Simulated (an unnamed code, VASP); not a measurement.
# Cross-check of SnO2 (Cassiterite) between VASP and the unnamed code, part 2 of 3

One calculation is typed for both programs; each brings its own data sets. How far apart do they land? The cell is taken from a series of runs on this material, whose earlier steps may have relaxed, scaled, displaced or heated it; both programs get it as it stands.

VASP 6.6.1 and the unnamed code.

So far: The starting structure; the unnamed code: zone-centre phonons, PBE.

## (3) VASP: zone-centre phonons, PBE

Level of this step: PBE; plane waves and PAW (Sn_d, O) (VASP).

The same cell, functional and mesh now go to VASP, with its own data sets.

Lines of VASP's logs that name or quote its potential files are left out.

INCAR reads:

```
SYSTEM = SnO2
PREC = Accurate
ENCUT = 600
EDIFF = 1E-08
NELM = 120
ISMEAR = 0
SIGMA = 0.01
LREAL = .FALSE.
ALGO = Normal
GGA = PE
NBANDS = 32
LORBIT = 11
LWAVE = .FALSE.
LCHARG = .FALSE.
ISIF = 2
IBRION = 8
LEPSILON = .TRUE.
LASPH = .TRUE.
GGA_COMPAT = .FALSE.
EFERMI = MIDGAP
KPAR = 2
```

POSCAR reads:

```
SnO2
1.0
    4.7380000000      0.0000000000      0.0000000000
    0.0000000000      4.7380000000      0.0000000000
    0.0000000000      0.0000000000      3.1865000000
Sn O
2 4
Direct
    0.0000000000      0.0000000000      0.0000000000
    0.5000000000      0.5000000000      0.5000000000
    0.3053949889      0.3053949889      0.0000000000
    0.1946050111      0.8053949889      0.5000000000
    0.6946050111      0.6946050111      0.0000000000
    0.8053949889      0.1946050111      0.5000000000
```

KPOINTS reads:

```
Automatic mesh
0
Gamma
6 6 8
0 0 0
```

PAW data sets: Sn_d and O (PBE family, release 64).

Started as:

```console
mpirun -np 2 vasp_std
```

Output:

```text
[banner, memory and clock lines left out]
running    2 mpi-ranks, on    1 nodes
 distrk:  each k-point on    1 cores,    2 groups
 distr:  one band on    1 cores,    1 groups

 POSCAR found type information on POSCAR SnO
 POSCAR found :  2 types and       6 ions
 LDA part: xc-table for (Slater+PW92), standard interpolation
 POSCAR, INCAR and KPOINTS ok, starting setup
 FFT: planning ... GRIDC
 FFT: planning ... GRID_SOFT
 FFT: planning ... GRID
 WAVECAR not read
 entering main loop
       N       E                     dE             d eps       ncg     rms          rms(c)
DAV:   1     0.684821425291E+03    0.68482E+03   -0.28433E+04  3528   0.280E+03
DAV:   2     0.617238242717E+02   -0.62310E+03   -0.59687E+03  3528   0.720E+02
DAV:   3    -0.382757141643E+02   -0.10000E+03   -0.98198E+02  3656   0.231E+02
DAV:   4    -0.432681260582E+02   -0.49924E+01   -0.49710E+01  3848   0.570E+01
DAV:   5    -0.434178634892E+02   -0.14974E+00   -0.14970E+00  4032   0.101E+01    0.161E+01
DAV:   6    -0.370791993384E+02    0.63387E+01   -0.22684E+01  5224   0.698E+01    0.604E+00
DAV:   7    -0.372058123501E+02   -0.12661E+00   -0.21700E+00  3736   0.849E+00    0.329E+00
DAV:   8    -0.371872156286E+02    0.18597E-01   -0.24629E-01  4568   0.532E+00    0.741E-01
DAV:   9    -0.371758834949E+02    0.11332E-01   -0.64578E-02  5112   0.386E+00    0.141E-01
DAV:  10    -0.371765094520E+02   -0.62596E-03   -0.47245E-03  4152   0.576E-01    0.527E-02
DAV:  11    -0.371766374408E+02   -0.12799E-03   -0.25352E-04  4368   0.135E-01    0.157E-02
DAV:  12    -0.371766399227E+02   -0.24819E-05   -0.21377E-05  4640   0.465E-02    0.117E-02
DAV:  13    -0.371766371675E+02    0.27553E-05   -0.11013E-05  5192   0.471E-02    0.178E-03
DAV:  14    -0.371766369044E+02    0.26306E-06   -0.11973E-06  4080   0.953E-03    0.107E-03
DAV:  15    -0.371766369098E+02   -0.54579E-08   -0.26010E-08  3400   0.161E-03
   1 F= -.37176637E+02 E0= -.37176637E+02  d E =0.000000E+00
 Linear response reoptimize wavefunctions to high precision
DAV:   1    -0.371766369967E+02   -0.86842E-07   -0.18967E-08  3720   0.107E-03
DAV:   2    -0.371766369967E+02   -0.55479E-10   -0.13845E-09  2536   0.296E-04
DAV:   3    -0.371766369968E+02   -0.29104E-10   -0.19860E-10  2320   0.121E-04
 Linear response G [H, r] |phi>, progress :
  Direction:   1
       N       E                     dE             d eps       ncg     rms
RMM:   1    -0.132633829457E+03   -0.13263E+03    0.14137E+03  3945   0.341E+02
RMM:   2    -0.162984552117E+03   -0.30351E+02   -0.99744E+01  5785   0.682E+01
RMM:   3    -0.164407412646E+03   -0.14229E+01   -0.61069E+00  6021   0.159E+01
RMM:   4    -0.164529083323E+03   -0.12167E+00   -0.42662E-01  6305   0.407E+00
RMM:   5    -0.164550606712E+03   -0.21523E-01   -0.10630E-01  6310   0.137E+00
RMM:   6    -0.164549799485E+03    0.80723E-03   -0.13991E-02  6410   0.480E-01
RMM:   7    -0.164550173288E+03   -0.37380E-03   -0.37834E-03  6419   0.178E-01
RMM:   8    -0.164550221206E+03   -0.47918E-04   -0.92964E-04  6526   0.624E-02
RMM:   9    -0.164550242269E+03   -0.21063E-04   -0.63791E-04  6554   0.259E-02
RMM:  10    -0.164550215134E+03    0.27135E-04   -0.85413E-04  6650   0.105E-02
RMM:  11    -0.164550197859E+03    0.17275E-04   -0.72193E-05  6452   0.553E-03
RMM:  12    -0.164550164300E+03    0.33559E-04   -0.36487E-04  6214   0.373E-03
RMM:  13    -0.164550108723E+03    0.55576E-04    0.29372E-04  5634   0.307E-03
RMM:  14    -0.164550109578E+03   -0.85505E-06    0.68406E-04  5269   0.287E-03
RMM:  15    -0.164550039171E+03    0.70408E-04    0.13868E-03  5000   0.279E-03
RMM:  16    -0.164550059272E+03   -0.20101E-04    0.14133E-03  4841   0.275E-03
RMM:  17    -0.164550097579E+03   -0.38307E-04    0.65405E-04  4803   0.274E-03
 Linear response G [H, r] |phi>, progress :
  Direction:   2
       N       E                     dE             d eps       ncg     rms
 LRF_COMMUTATOR internal error: the vector H(1)-e(1) S(1) |phi(0)> is not orthog
 onal to |phi(0)> (1.201661697280698E-004,3.681083216022785E-015)
 LRF_COMMUTATOR internal error: the vector H(1)-e(1) S(1) |phi(0)> is not orthog
 onal to |phi(0)> (-1.201661697541878E-004,7.258083023486961E-015)
RMM:   1    -0.131060084235E+03   -0.13106E+03    0.14808E+03  3936   0.346E+02
 LRF_COMMUTATOR internal error: the vector H(1)-e(1) S(1) |phi(0)> is not orthog
 onal to |phi(0)> (-1.275797204445817E-004,5.610095721308994E-015)
 LRF_COMMUTATOR internal error: the vector H(1)-e(1) S(1) |phi(0)> is not orthog
 onal to |phi(0)> (1.275797204124407E-004,1.197653087814388E-014)
 LRF_COMMUTATOR internal error: the vector H(1)-e(1) S(1) |phi(0)> is not orthog
 onal to |phi(0)> (-1.782480164465528E-004,3.605178221927074E-014)
 LRF_COMMUTATOR internal error: the vector H(1)-e(1) S(1) |phi(0)> is not orthog
 onal to |phi(0)> (1.782481237797783E-004,1.868774232582915E-014)
 LRF_COMMUTATOR internal error: the vector H(1)-e(1) S(1) |phi(0)> is not orthog
 onal to |phi(0)> (-1.103598830925201E-004,5.048045315092509E-015)
[...]
dielectric tensor                  component  1 :     4.288    -0.079    -0.182
 Linear response to external field, progress :
  Direction:   2
       N       E                     dE             d eps       ncg     rms          rms(c)
RMM:   1    -0.213760269683E+00   -0.21376E+00    0.21145E+00  5802   0.974E+00
[...]
RMM:   5    -0.216549049834E+00    0.25201E-03   -0.97964E-05 12574   0.461E-02    0.148E-02
RMM:   6    -0.216558399969E+00   -0.93501E-05   -0.48039E-05 12508   0.145E-02    0.372E-03
RMM:   7    -0.216573599396E+00   -0.15199E-04   -0.22349E-05 12858   0.467E-03    0.863E-04
RMM:   8    -0.216580513819E+00   -0.69144E-05   -0.42667E-06 12747   0.155E-03    0.242E-04
RMM:   9    -0.216582721897E+00   -0.22081E-05   -0.12838E-06 12973   0.564E-04    0.727E-05
RMM:  10    -0.216583130665E+00   -0.40877E-06    0.29712E-07 13083   0.237E-04    0.277E-05
RMM:  11    -0.216583408276E+00   -0.27761E-06    0.51450E-07 13251   0.132E-04    0.631E-06
RMM:  12    -0.216583408968E+00   -0.69260E-09    0.22047E-07 13749   0.880E-05    0.348E-06
RMM:  13    -0.216583438135E+00   -0.29167E-07    0.63003E-08 13615   0.726E-05    0.177E-06
RMM:  14    -0.216583448329E+00   -0.10194E-07    0.48690E-08 12831   0.672E-05    0.579E-07
RMM:  15    -0.216583455038E+00   -0.67092E-08    0.30162E-08 11425   0.653E-05    0.141E-07
 first order change of Fermi-energy   0.43972E-06
 force on displaced ion       1 direction 1 : -25.411   0.046   0.000
 Born effective charge ion    1 direction 1 :   4.092   0.441   0.000
 Linear response progress:
  Degree of freedom:   2/  4
       N       E                     dE             d eps       ncg     rms          rms(c)
RMM:   1    -0.201280045145E+00   -0.20128E+00    0.21446E+00  5536   0.150E+01
RMM:   2    -0.208023295816E+00   -0.67433E-02   -0.18731E-02  7223   0.996E-01    0.101E-01
RMM:   3    -0.207852184350E+00    0.17111E-03   -0.12441E-03  7799   0.232E-01    0.570E-02
RMM:   4    -0.207423722599E+00    0.42846E-03   -0.14995E-04  7871   0.770E-02    0.276E-02
RMM:   5    -0.207301765636E+00    0.12196E-03   -0.16319E-05  8087   0.290E-02    0.871E-03
RMM:   6    -0.207294722668E+00    0.70430E-05    0.82665E-05  8238   0.933E-03    0.115E-03
RMM:   7    -0.207310796279E+00   -0.16074E-04   -0.60245E-06  8406   0.290E-03    0.396E-04
RMM:   8    -0.207314243886E+00   -0.34476E-05   -0.36504E-06  8259   0.112E-03    0.211E-04
RMM:   9    -0.207314849489E+00   -0.60560E-06   -0.47327E-06  8301   0.513E-04    0.343E-05
RMM:  10    -0.207314341798E+00    0.50769E-06   -0.17271E-06  8731   0.274E-04    0.226E-05
RMM:  11    -0.207314505795E+00   -0.16400E-06   -0.32482E-06  8631   0.174E-04    0.292E-06
RMM:  12    -0.207314448476E+00    0.57319E-07   -0.26308E-06  9042   0.125E-04    0.196E-06
RMM:  13    -0.207314400103E+00    0.48374E-07   -0.20744E-06  8592   0.100E-04    0.103E-06
RMM:  14    -0.207314354486E+00    0.45616E-07   -0.19208E-06  7801   0.860E-05    0.844E-07
RMM:  15    -0.207314298018E+00    0.56468E-07   -0.12350E-06  7699   0.772E-05    0.444E-07
RMM:  16    -0.207314265820E+00    0.32198E-07   -0.92375E-07  6883   0.715E-05    0.313E-07
RMM:  17    -0.207314233117E+00    0.32703E-07   -0.61144E-07  6898   0.677E-05    0.318E-07
RMM:  18    -0.207314215632E+00    0.17485E-07   -0.40861E-07  6889   0.652E-05    0.715E-07
RMM:  19    -0.207314192118E+00    0.23515E-07   -0.24069E-07  7228   0.635E-05    0.325E-07
RMM:  20    -0.207314175088E+00    0.17030E-07   -0.91960E-08  7185   0.623E-05    0.220E-07
RMM:  21    -0.207314170150E+00    0.49379E-08   -0.37542E-08  6889   0.614E-05    0.263E-07
 first order change of Fermi-energy  -0.99072E-04
 force on displaced ion       1 direction 3 :  -0.000   0.000 -21.112
 Born effective charge ion    1 direction 3 :   0.000   0.000   4.459
 Linear response progress:
  Degree of freedom:   3/  4
       N       E                     dE             d eps       ncg     rms          rms(c)
RMM:   1    -0.385194426640E+00   -0.38519E+00    0.25404E-01 13036   0.338E+00
RMM:   2    -0.372670845110E+00    0.12524E-01   -0.10760E-02 10254   0.978E-01    0.175E-01
RMM:   3    -0.374676912052E+00   -0.20061E-02   -0.21622E-03 11579   0.293E-01    0.911E-02
RMM:   4    -0.376314130710E+00   -0.16372E-02   -0.75541E-04 11863   0.147E-01    0.254E-02
RMM:   5    -0.376488068062E+00   -0.17394E-03   -0.25638E-05 11964   0.328E-02    0.138E-02
RMM:   6    -0.376523873070E+00   -0.35805E-04   -0.66363E-06 11288   0.152E-02    0.224E-03
RMM:   7    -0.376524615318E+00   -0.74225E-06   -0.44275E-06 11936   0.468E-03    0.103E-03
RMM:   8    -0.376520338514E+00    0.42768E-05   -0.55195E-07 11394   0.193E-03    0.337E-04
RMM:   9    -0.376519174877E+00    0.11636E-05    0.21187E-07 12268   0.727E-04    0.152E-04
RMM:  10    -0.376519388396E+00   -0.21352E-06    0.21982E-08 11726   0.334E-04    0.291E-05
RMM:  11    -0.376519233147E+00    0.15525E-06    0.55798E-08 12785   0.155E-04    0.110E-05
RMM:  12    -0.376519242449E+00   -0.93027E-08    0.38756E-08 12859   0.977E-05    0.419E-06
 first order change of Fermi-energy   0.19257E+00
 force on displaced ion       3 direction 1 : -14.241 -10.768   0.000
 Born effective charge ion    3 direction 1 :  -2.047  -0.701   0.000
 Linear response progress:
  Degree of freedom:   4/  4
       N       E                     dE             d eps       ncg     rms          rms(c)
RMM:   1    -0.372424845703E+00   -0.37242E+00    0.28101E-01 11310   0.338E+00
RMM:   2    -0.359178371110E+00    0.13246E-01   -0.80338E-03  9127   0.916E-01    0.169E-01
RMM:   3    -0.361330568811E+00   -0.21522E-02   -0.16466E-03 10325   0.253E-01    0.882E-02
RMM:   4    -0.363225376340E+00   -0.18948E-02   -0.68618E-04 10166   0.140E-01    0.209E-02
RMM:   5    -0.363217169496E+00    0.82068E-05   -0.24699E-05 10784   0.285E-02    0.845E-03
RMM:   6    -0.363149329681E+00    0.67840E-04   -0.15011E-06 10631   0.993E-03    0.143E-03
RMM:   7    -0.363176548975E+00   -0.27219E-04    0.32674E-07 10749   0.291E-03    0.650E-04
RMM:   8    -0.363166941781E+00    0.96072E-05   -0.21786E-08 10832   0.102E-03    0.109E-04
RMM:   9    -0.363166134672E+00    0.80711E-06    0.11735E-07 11274   0.304E-04    0.477E-05
RMM:  10    -0.363166340299E+00   -0.20563E-06   -0.10013E-07 11297   0.127E-04    0.100E-05
RMM:  11    -0.363166243620E+00    0.96679E-07   -0.10841E-09 11760   0.740E-05    0.287E-06
RMM:  12    -0.363166292086E+00   -0.48466E-07   -0.38142E-08 11453   0.587E-05    0.144E-06
RMM:  13    -0.363166288884E+00    0.32018E-08    0.11674E-08 11015   0.538E-05    0.314E-07
 first order change of Fermi-energy   0.26081E-03
 force on displaced ion       3 direction 3 :  -0.004  -0.004 -13.770
 Born effective charge ion    3 direction 3 :   0.000   0.000  -2.231
 Born effective charges drift removed
 Linear response finished
```

(Part 2 of 3 ends here.)

[Lines on the potential files, build, host, timing and source positions are cut from VASP's logs without a mark.]

[Logs are printed without paths, hosts, clocks, repeated set-up lines and the standing remarks that a program may print on its own settings, such as how far it seeks lower states.]

[Hosts, paths, dates, database ids (printed as entryN), source tags and the programs' standing remarks are cut or masked in the printed files.]

[VASP runs that did not converge can be left out without a line of their own.]
